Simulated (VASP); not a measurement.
# TiSi12N16 (a cell with a defect) in VASP: notebook

TiSi12N16 (a cell with a defect) is run at these levels: PBE; tasks: single point.

Everything below comes from runs of VASP 6.6.1. Logs are shortened: lines on timing, memory, paths and dates and some standing lists are left out, and cuts for length are marked.

### Step 1. The cell of the first run

The cell holds a defect, 29 atoms: a = 7.663 Å, b = 7.663 Å, c = 5.852 Å, α = 90.00°, β = 90.00°, γ = 120.00°.

### Step 2. Single point, PBE

File INCAR:

```
  PREC = Accurate
  ENCUT = 520
  EDIFF = 1E-7
  ISMEAR = -1
  SIGMA = 0.01
  LREAL = Auto
  LASPH = T
  NELM = 100
  ALGO = Normal
  ISIF = 2
  LWAVE = F
  LCHARG = F
  GGA = PE
  NBANDS = 90
  NELECT = 138.0
```

File KPOINTS:

```
Automatic mesh
0
Gamma
  1 1 1
  0.25 0.25 0.25
```

File POSCAR:

```
TiSi12N16
1.0
    7.6633883300      0.0000000000      0.0000000000
   -3.8316941700      6.6366889800      0.0000000000
    0.0000000000      0.0000000000      5.8522780000
Si N Ti
12 16 1
Direct
    0.2297574229      0.8229835715      0.3764534084
    0.4065500769      0.2302146454      0.1285080784
    0.8217150847      0.5916343243      0.1288200936
    0.1765055751      0.4076700005      0.3758032342
    0.5916682474      0.7690304631      0.3761350708
    0.7684650703      0.1763111099      0.1281687234
    0.2348502796      0.8258325826      0.8812139478
    0.4084148096      0.2351044331      0.6234462888
    0.8247361845      0.5894824982      0.6241731852
    0.1734621559      0.4097662265      0.8804781659
    0.5897872297      0.7641712630      0.8811980566
    0.7633847093      0.1734450723      0.6233820403
    0.3329146016      0.6669681242      0.3810676800
    0.6653033056      0.3323301735      0.1236034925
    0.9679541882      0.6655421119      0.3763119250
    0.3008066670      0.9694508842      0.1292566758
    0.6655804859      0.6963824904      0.1290991303
    0.3325886804      0.3028407699      0.3755166791
    0.0302421399      0.3338158541      0.1283443815
    0.6974296632      0.0298302362      0.3753401667
    0.3328943178      0.6669205101      0.8721337230
    0.6653090797      0.3323365019      0.6324181797
    0.9686843139      0.6852825277      0.8764016337
    0.2820210596      0.9699458600      0.6293908116
    0.6854351869      0.7155970416      0.6293790213
    0.3127932951      0.2836876951      0.8752458444
    0.0295286123      0.3139823195      0.6282162262
    0.7161942916      0.0293483694      0.8752369590
   -0.0008837593     -0.0003712695     -0.2474834586
```

Potentials or basis: VASP PAW PBE potentials, release 64 (Si, N, Ti_sv).

Command:

```bash
$ cat potpaw_PBE.64/Si/POTCAR potpaw_PBE.64/N/POTCAR potpaw_PBE.64/Ti_sv/POTCAR > POTCAR
$ mpirun -np 1 vasp_std > vasp.out
```

OUTCAR:

```text
PREC = Accurate
   ENCUT = 520
   EDIFF = 1E-7
   ISMEAR = -1
   LREAL = Auto
   LASPH = T
   NELM = 100
   ISIF = 2
   GGA = PE
   NELECT = 138.0

 ion  position               nearest neighbor table
   1  0.230  0.823  0.376-  13 1.73  16 1.74  15 1.75  24 1.78   7 2.90   7 2.95   4 3.00   5 3.00
                             9 3.06   2 3.07   3 3.08   8 3.10
   2  0.407  0.230  0.129-  14 1.73  16 1.74  18 1.74  26 1.78   8 2.90   8 2.96   3 3.00   6 3.00
                             7 3.06   4 3.07   1 3.07  10 3.11
   3  0.822  0.592  0.129-  14 1.73  17 1.74  15 1.74  23 1.78   9 2.90   9 2.95   2 3.00   6 3.00
                            11 3.06   5 3.07   1 3.08   7 3.11
   4  0.177  0.408  0.376-  13 1.73  18 1.74  19 1.74  27 1.78  10 2.90  10 2.95   5 3.00   1 3.00
                             8 3.06   2 3.07   6 3.08  12 3.11
   5  0.592  0.769  0.376-  13 1.73  20 1.74  17 1.74  25 1.78  11 2.90  11 2.96   4 3.00   1 3.00
                            12 3.06   3 3.07   6 3.07   9 3.11
   6  0.768  0.176  0.128-  14 1.73  20 1.74  19 1.75  28 1.78  12 2.90  12 2.95   3 3.00   2 3.00
                            10 3.06   5 3.07   4 3.08  11 3.10
   7  0.235  0.826  0.881-  21 1.72  16 1.74  24 1.77  23 1.77  29 2.83   1 2.90   1 2.95  10 2.98
                            11 2.98   2 3.06   3 3.11   8 3.12   9 3.12
   8  0.408  0.235  0.623-  22 1.72  18 1.74  24 1.76  26 1.77  29 2.83   2 2.90   2 2.96   9 2.98
                            12 2.98   4 3.06   1 3.10  10 3.12   7 3.12
   9  0.825  0.589  0.624-  22 1.72  15 1.73  25 1.76  23 1.77  29 2.83   3 2.90   3 2.95  12 2.98
                             8 2.98   1 3.06   5 3.11  11 3.12   7 3.12
  10  0.173  0.410  0.880-  21 1.72  19 1.73  26 1.76  27 1.77  29 2.83   4 2.90   4 2.95   7 2.98
                            11 2.98   6 3.06   2 3.11   8 3.12  12 3.12
  11  0.590  0.764  0.881-  21 1.72  17 1.74  28 1.76  25 1.77  29 2.83   5 2.90   5 2.96  10 2.98
                             7 2.98   3 3.06   6 3.10   9 3.12  12 3.12
  12  0.763  0.173  0.623-  22 1.72  20 1.74  28 1.77  27 1.77  29 2.83   6 2.90   6 2.95   9 2.98
                             8 2.98   5 3.06   4 3.11  11 3.12  10 3.12
  13  0.333  0.667  0.381-   5 1.73   1 1.73   4 1.73
  14  0.665  0.332  0.124-   2 1.73   6 1.73   3 1.73
  15  0.968  0.666  0.376-   9 1.73   3 1.74   1 1.75
  16  0.301  0.969  0.129-   7 1.74   2 1.74   1 1.74
  17  0.666  0.696  0.129-  11 1.74   5 1.74   3 1.74
  18  0.333  0.303  0.376-   8 1.74   2 1.74   4 1.74
[... 8 lines left out ...]
  27  0.030  0.314  0.628-  12 1.77  10 1.77   4 1.78
  28  0.716  0.029  0.875-  11 1.76  12 1.77   6 1.78
  29  0.999  1.000  0.753-  11 2.83   8 2.83   7 2.83  12 2.83  10 2.83   9 2.83

  LATTYP: Found a hexagonal cell.
 ALAT       =     7.6633883300
 C/A-ratio  =     0.7636671597

  Lattice vectors:

 A1 = (   7.6633883300,   0.0000000000,   0.0000000000)
 A2 = (  -3.8316941700,   6.6366889800,   0.0000000000)
 A3 = (   0.0000000000,   0.0000000000,   5.8522780000)

Analysis of symmetry for initial positions (statically):
=====================================================================
 Subroutine PRICEL returns:
 Original cell was already a primitive cell.

 Routine SETGRP: Setting up the symmetry group for a
 hexagonal supercell.

 Subroutine GETGRP returns: Found  1 space group operations
 (whereof  1 operations were pure point group operations)
 out of a pool of 24 trial point group operations.

The static configuration has the point symmetry C_1 .

Analysis of symmetry for dynamics (positions and initial velocities):
=====================================================================
 Subroutine PRICEL returns:
 Original cell was already a primitive cell.

 Routine SETGRP: Setting up the symmetry group for a
 hexagonal supercell.

 Subroutine GETGRP returns: Found  1 space group operations
 (whereof  1 operations were pure point group operations)
 out of a pool of 24 trial point group operations.

The dynamic configuration has the point symmetry C_1 .

 Subroutine INISYM returns: Found  1 space group operations
 (whereof  1 operations are pure point group operations),
 and found     1 'primitive' translations

----------------------------------------------------------------------------------------

                                     Primitive cell

  volume of cell :     297.6441

  direct lattice vectors                    reciprocal lattice vectors
     7.663388330  0.000000000  0.000000000     0.130490582  0.075338772  0.000000000
    -3.831694170  6.636688980  0.000000000     0.000000000  0.150677545  0.000000000
     0.000000000  0.000000000  5.852278000     0.000000000  0.000000000  0.170873632

  length of vectors
     7.663388330  7.663388339  5.852278000     0.150677545  0.150677545  0.170873632

  position of ions in fractional coordinates (direct lattice)
     0.229757423  0.822983572  0.376453408
     0.406550077  0.230214645  0.128508078
     0.821715085  0.591634324  0.128820094
     0.176505575  0.407670000  0.375803234
     0.591668247  0.769030463  0.376135071
     0.768465070  0.176311110  0.128168723
[... 21 lines left out ...]
     0.716194292  0.029348369  0.875236959
     0.999116241  0.999628730  0.752516541

  ion indices of the primitive-cell ions
   primitive index   ion index
                 1           1
                 2           2
                 3           3
                 4           4
                 5           5
                 6           6
[... 21 lines left out ...]
                28          28
                29          29

----------------------------------------------------------------------------------------

 KPOINTS: Automatic mesh

Automatic generation of k-mesh.
 Grid dimensions read from file:
 generate k-points for:    1    1    1

 Generating k-lattice:

  Cartesian coordinates                     Fractional coordinates (reciprocal lattice)
     0.130490582  0.075338772  0.000000000     1.000000000  0.000000000  0.000000000
     0.000000000  0.150677545  0.000000000     0.000000000  1.000000000  0.000000000
     0.000000000  0.000000000  0.170873632     0.000000000  0.000000000  1.000000000

  Length of vectors
     0.150677545  0.150677545  0.170873632

  Shift w.r.t. Gamma in fractional coordinates (k-lattice)
     0.250000000  0.250000000  0.250000000

 Subroutine IBZKPT returns following result:
 ===========================================

 Found      6 irreducible k-points:

 Following reciprocal coordinates:
            Coordinates               Weight
  0.250000  0.250000  0.250000      2.000000
 -0.250000  0.500000  0.250000      2.000000
  0.500000  0.250000  0.250000      2.000000
 -0.250000 -0.250000  0.250000      2.000000
  0.250000  0.500000  0.250000      2.000000
  0.500000 -0.250000  0.250000      2.000000
   k-points           NKPTS =      6   k-points in BZ     NKDIM =      6   number of bands    NBANDS=     90
   number of dos      NEDOS =    301   number of ions     NIONS =     29
   total plane-waves  NPLWV = 172800
   dimension x,y,z NGX =    60 NGY =   60 NGZ =   48
   dimension x,y,z NGXF=   120 NGYF=  120 NGZF=   96
   ions per type =              12  16   1
   NGX,Y,Z   is equivalent  to a cutoff of  13.02, 13.02, 13.64 a.u.
   NGXF,Y,Z  is equivalent  to a cutoff of  26.03, 26.03, 27.27 a.u.
 SYSTEM =  unknown system
   PREC   = accura    normal or accurate (medium, high low for compatibility)
   ISTART =      0    job   : 0-new  1-cont  2-samecut
   ICHARG =      2    charge: 1-file 2-atom 10-const
   ISPIN  =      1    spin polarized calculation?
   LNONCOLLINEAR =      F non collinear calculations
   LSORBIT =      F    spin-orbit coupling
   LASPH  =      T    aspherical Exc in radial PAW
   ENCUT  =  520.0 eV  38.22 Ry    6.18 a.u.  14.25 14.25 10.88*2*pi/ulx,y,z
   NELM   =    100;   NELMIN=  2; NELMDL= -5     # of ELM steps
   EDIFF  = 0.1E-06   stopping-criterion for ELM
   LREAL  =      T    real-space projection
   EDIFFG = 0.1E-05   stopping-criterion for IOM
   NSW    =      0    number of steps for IOM
   IBRION =     -1    ionic relax: 0-MD 1-quasi-New 2-CG
   NFREE  =      0    steps in history (QN), initial steepest desc. (CG)
   ISIF   =      2    stress and relaxation
   ISYM   =      2    0-nonsym 1-usesym 2-fastsym
   POTIM  = 0.5000    time-step for ionic-motion
   TEBEG  =    0.0;   TEEND  =   0.0 temperature during run
   PSTRESS=    0.0 pullay stress
   NELECT =     138.0000    total number of electrons
   NUPDOWN=      -1.0000    fix difference up-down
   EMIN   =  10.00;   EMAX   =-10.00  energy-range for DOS
   EFERMI =   0.00;   METHOD = LEGACY
   ISMEAR =    -1;   SIGMA  =   0.01  broadening in eV -4-tet -1-fermi 0-gaus
   EFERMI_NEDOS =   21; number of points for ismear=-14 and -15
   IALGO  =     38    algorithm
   IMIX   =      4    mixing-type and parameters
     AMIX     =   0.40;   BMIX     =  1.00
     AMIX_MAG =   1.60;   BMIX_MAG =  1.00
  volume/ion in A,a.u.               =      10.26        69.26
  Fermi-wavevector in a.u.,A,eV,Ry     =   1.267074  2.394423 21.843847  1.605477
  Thomas-Fermi vector in A             =   2.400242
   LORBIT       =      0    0 simple, 1 ext, 2 COOP (PROOUT), +10 PAW based schemes
   GGA     = PE    functional components
   LHFCALC =     F    Hartree Fock is set to
   AEXX    =    0.0000 exact exchange contribution
   IVDW    =     0    specifies the selected vdW correction
   LEPSILON=     F    determine dielectric tensor
   LRPA    =     F    only Hartree local field effects (RPA)
 non-spin polarized calculation
  energy-cutoff  :      520.00
  volume of cell :      297.64
 maximum number of plane-waves:      8005
 NGX is ok and might be reduce to    60
   NGX = 29   NGY = 29   NGZ = 21

 number of electron     137.9999994 magnetization

 Free energy of the ion-electron system (eV)
  ---------------------------------------------------
  ext. energy  EPLUGINS =         0.00000000
  ---------------------------------------------------
  free energy    TOTEN  =      -252.56347278 eV

  energy without entropy =     -252.54790867  energy(sigma->0) =     -252.55569072

 E-fermi :   9.4011     XC(G=0): -11.0160

 val. band max:        9.3273920084   @ k =  -0.2500  -0.2500   0.2500
 cond. band min:       9.4012906099   @ k =  -0.2500  -0.2500   0.2500
 fundamental gap:      0.0738986015
 Fermi energy:         9.4011253783

 k-point     1 :       0.2500    0.2500    0.2500
  band No.  band energies     occupation
      1     -48.3301      2.00000
      2     -24.7471      2.00000
      3     -24.6066      2.00000
      4     -24.6051      2.00000
      5     -10.2555      2.00000
      6      -9.7938      2.00000
[... 73 lines left out ...]
     80      12.9334      0.00000
     81      13.2185      0.00000

 k-point     2 :      -0.2500    0.5000    0.2500
  band No.  band energies     occupation
      1     -48.3301      2.00000
      2     -24.7471      2.00000
      3     -24.6066      2.00000
      4     -24.6051      2.00000
      5     -10.2539      2.00000
      6      -9.7887      2.00000
[... 73 lines left out ...]
     80      13.0871      0.00000
     81      13.1428      0.00000
[... 250 lines left out ...]
     80      12.9287      0.00000
     81      13.2030      0.00000

 k-point     6 :       0.5000   -0.2500    0.2500
  band No.  band energies     occupation
      1     -48.3301      2.00000
      2     -24.7471      2.00000
      3     -24.6066      2.00000
      4     -24.6051      2.00000
      5     -10.2561      2.00000
      6      -9.7978      2.00000
[... 73 lines left out ...]
     80      13.0782      0.00000
     81      13.1505      0.00000
 [bands above 81 left out]

------------------------ aborting loop because EDIFF is reached ----------------------------------------

  FORCE on cell =-STRESS in cart. coord.  units (eV):
  Direction    XX          YY          ZZ          XY          YZ          ZX
  --------------------------------------------------------------------------------------
  -------------------------------------------------------------------------------------
  Total      -18.8667405    -18.4986396    -19.1666061     -0.1807754      0.0087998     -0.2793603
  in kB     -101.5570812    -99.5756447   -103.1712168     -0.9730892      0.0473679     -1.5037580
  external PRESSURE =    -101.4346476 kB  Pullay stress =       0.0000000 kB

 VOLUME and BASIS-vectors are now :
 -----------------------------------------------------------------------------
  energy-cutoff  :      520.00
  volume of cell :      297.64
      direct lattice vectors                 reciprocal lattice vectors
     7.663388330  0.000000000  0.000000000     0.130490582  0.075338772  0.000000000
    -3.831694170  6.636688980  0.000000000     0.000000000  0.150677545  0.000000000
     0.000000000  0.000000000  5.852278000     0.000000000  0.000000000  0.170873632

 POSITION                                       TOTAL-FORCE (eV/Angst)
 -----------------------------------------------------------------------------------
     -1.39270      5.46189      2.20311        -0.091873     -0.110608      0.005699
      2.23344      1.52786      0.75207        -0.040534      0.058394     -0.042688
      4.03016      3.92649      0.75389         0.033087     -0.038977      0.027535
     -0.20944      2.70558      2.19930        -0.029164      0.035080     -0.026306
      1.58749      5.10382      2.20125         0.035981     -0.051690      0.040931
      5.21348      1.17012      0.75008         0.085288      0.110360     -0.004420
[... 21 lines left out ...]
      5.37602      0.19478      5.12213        -0.031254      0.074456      0.005920
      3.82634      6.63422      4.40394         0.000779     -0.000351     -0.012885
 -----------------------------------------------------------------------------------
    total drift:                               -0.007992     -0.005053     -0.004952

  FREE ENERGIE OF THE ION-ELECTRON SYSTEM (eV)
  ---------------------------------------------------
  free  energy   TOTEN  =      -252.5634727798 eV

  energy  without entropy=     -252.5479086660  energy(sigma->0) =     -252.55569072
```

Wall time 4.3 min (1 thread of Intel Xeon 6975P-C (Granite Rapids), shared host); peak memory 0.47 GiB.

What came out:

```yaml
Free_energy: -252.5635 eV
Largest_force: 0.153 eV/Å
```

Forces in eV/Å, atoms in the order of the input:
```
Si  -0.092 -0.111  0.006
Si  -0.041  0.058 -0.043
Si   0.033 -0.039  0.028
Si  -0.029  0.035 -0.026
Si   0.036 -0.052  0.041
Si   0.085  0.110 -0.004
Si  -0.062 -0.062  0.048
Si   0.008  0.088 -0.011
Si   0.022 -0.032 -0.010
Si  -0.026  0.036  0.008
Si  -0.009 -0.091  0.008
Si   0.064  0.060 -0.046
N   -0.042 -0.018  0.060
N    0.044  0.017 -0.063
N    0.112  0.103 -0.016
N    0.039 -0.058 -0.031
N   -0.001  0.015 -0.020
N   -0.001 -0.011  0.021
N   -0.106 -0.104  0.013
N   -0.039  0.053  0.033
N   -0.011  0.002  0.087
N    0.011 -0.001 -0.082
N    0.066  0.068 -0.089
N    0.032 -0.076 -0.004
N   -0.030  0.025 -0.007
N    0.030 -0.026  0.014
N   -0.064 -0.066  0.094
N   -0.031  0.074  0.006
Ti   0.001  0.000 -0.013
```

Caveat: the k points lie up to 1.07 Å⁻¹ apart; the cell carries a net charge on a neutralising background, which shifts energy and pressure; the cell is charged against a uniform background, so pressure and absolute levels hang on convention.

### Step 3. Single point, PBE

File INCAR:

```
SYSTEM = TiSi12N16
PREC = Accurate ; ENCUT = 520
EDIFF = 1E-6 ; ISMEAR = -1
SIGMA = 0.01 ; LREAL = Auto
LASPH = .TRUE. ; NELM = 120
ALGO = Normal ; ISIF = 2
LWAVE = .FALSE. ; LCHARG = .FALSE.
GGA = PE ; NBANDS = 90
GGA_COMPAT = .FALSE. ; ISYM = -1
```

File KPOINTS:

```
explicit points
1
Reciprocal
  0.25000000   0.25000000   0.25000000 1
```

File POSCAR:

```
TiSi12N16
1.0
    7.6633883300      0.0000000000      0.0000000000
   -3.8316941700      6.6366889800      0.0000000000
    0.0000000000      0.0000000000      5.8522780000
Si N Ti
12 16 1
Direct
    0.2305208160      0.8223971977      0.3726173811
    0.4080187961      0.2304530913      0.1263823009
    0.8214798481      0.5906984329      0.1261080453
    0.1778972176      0.4083453408      0.3735913992
    0.5912857116      0.7685102521      0.3733383544
    0.7687850276      0.1766683507      0.1271169050
    0.2305867925      0.8273267556      0.8768097785
    0.4024057656      0.2298506405      0.6216179800
    0.8268290201      0.5961877943      0.6214464816
    0.1724469194      0.4027046771      0.8782446102
    0.5972407544      0.7692154390      0.8781542943
    0.7688968389      0.1714148476      0.6228834738
    0.3333801815      0.6670869412      0.3759739017
    0.6659366186      0.3319813847      0.1237418244
    0.9687671625      0.6639211704      0.3697451602
    0.3022340863      0.9694317490      0.1286771954
    0.6629660068      0.6925408312      0.1297228771
    0.3361936081      0.3062063893      0.3701237021
    0.0305531115      0.3351896932      0.1299993013
    0.6969324532      0.0295159509      0.3709039540
    0.3333298682      0.6665820288      0.8741044390
    0.6661315660      0.3323306392      0.6255827570
    0.9658206357      0.6761625350      0.8769822653
    0.2907974477      0.9666441866      0.6215481114
    0.6760820267      0.7090034824      0.6225884205
    0.3231835874      0.2898663187      0.8770394009
    0.0335741588      0.3230209248      0.6226745472
    0.7083541380      0.0323667611      0.8783089057
   -0.0005527669     -0.0004609344     -0.2501753489
```

Potentials or basis: VASP PAW PBE potentials, release 64 (Si, N, Ti_sv).

Command:

```bash
$ cat potpaw_PBE.64/Si/POTCAR potpaw_PBE.64/N/POTCAR potpaw_PBE.64/Ti_sv/POTCAR > POTCAR
$ mpirun -np 1 vasp_std > vasp.out
```

Wall time 52 s (1 thread of Intel Xeon 6975P-C (Granite Rapids), shared host); peak memory 0.4 GiB.

Results (log left out):

```
Free energy   : -231.9310 eV
Pressure      : 3.2 GPa
Largest force : 0.010 eV/Å
```

Forces on the atoms (eV/Å):
```
Si  -0.003 -0.005  0.005
Si   0.000  0.001 -0.005
Si   0.000 -0.003 -0.002
Si  -0.002  0.006  0.004
Si  -0.005  0.000  0.001
Si   0.002  0.003 -0.005
Si  -0.008  0.000 -0.004
Si  -0.007 -0.006  0.003
Si   0.004  0.001  0.002
Si   0.000  0.001 -0.004
Si  -0.003  0.004  0.000
Si  -0.003  0.007  0.004
N    0.001 -0.003 -0.002
N    0.002  0.000  0.000
N    0.006  0.006  0.000
N    0.001  0.003  0.001
N    0.002  0.004  0.001
N   -0.002  0.001 -0.005
N   -0.002 -0.006  0.000
N    0.002 -0.004  0.001
N    0.001 -0.001  0.003
N    0.007  0.000 -0.001
N    0.007 -0.004  0.000
N    0.006 -0.001  0.000
N   -0.003 -0.002 -0.003
N    0.005  0.003  0.005
N   -0.004  0.001  0.001
N   -0.003  0.001 -0.002
Ti  -0.001 -0.007  0.002
```

Stress tensor (GPa, compression positive):
```
 0.08 -0.06 -0.33
-0.06  0.77 -0.51
-0.33 -0.51  8.69
```

Levels at points of the mesh, in eV from the Fermi level:
| k point | band 67 | band 68 | band 69 | band 70 | band 71 | band 72 | band 73 | band 74 |
| --- | --- | --- | --- | --- | --- | --- | --- | --- |
| (0.25, 0.25, 0.25) | -4.50 | -4.34 | -0.32 | -0.26 | 0.27 | 0.99 | 1.24 | 1.28 |

(Part 1 of 2 ends here.)
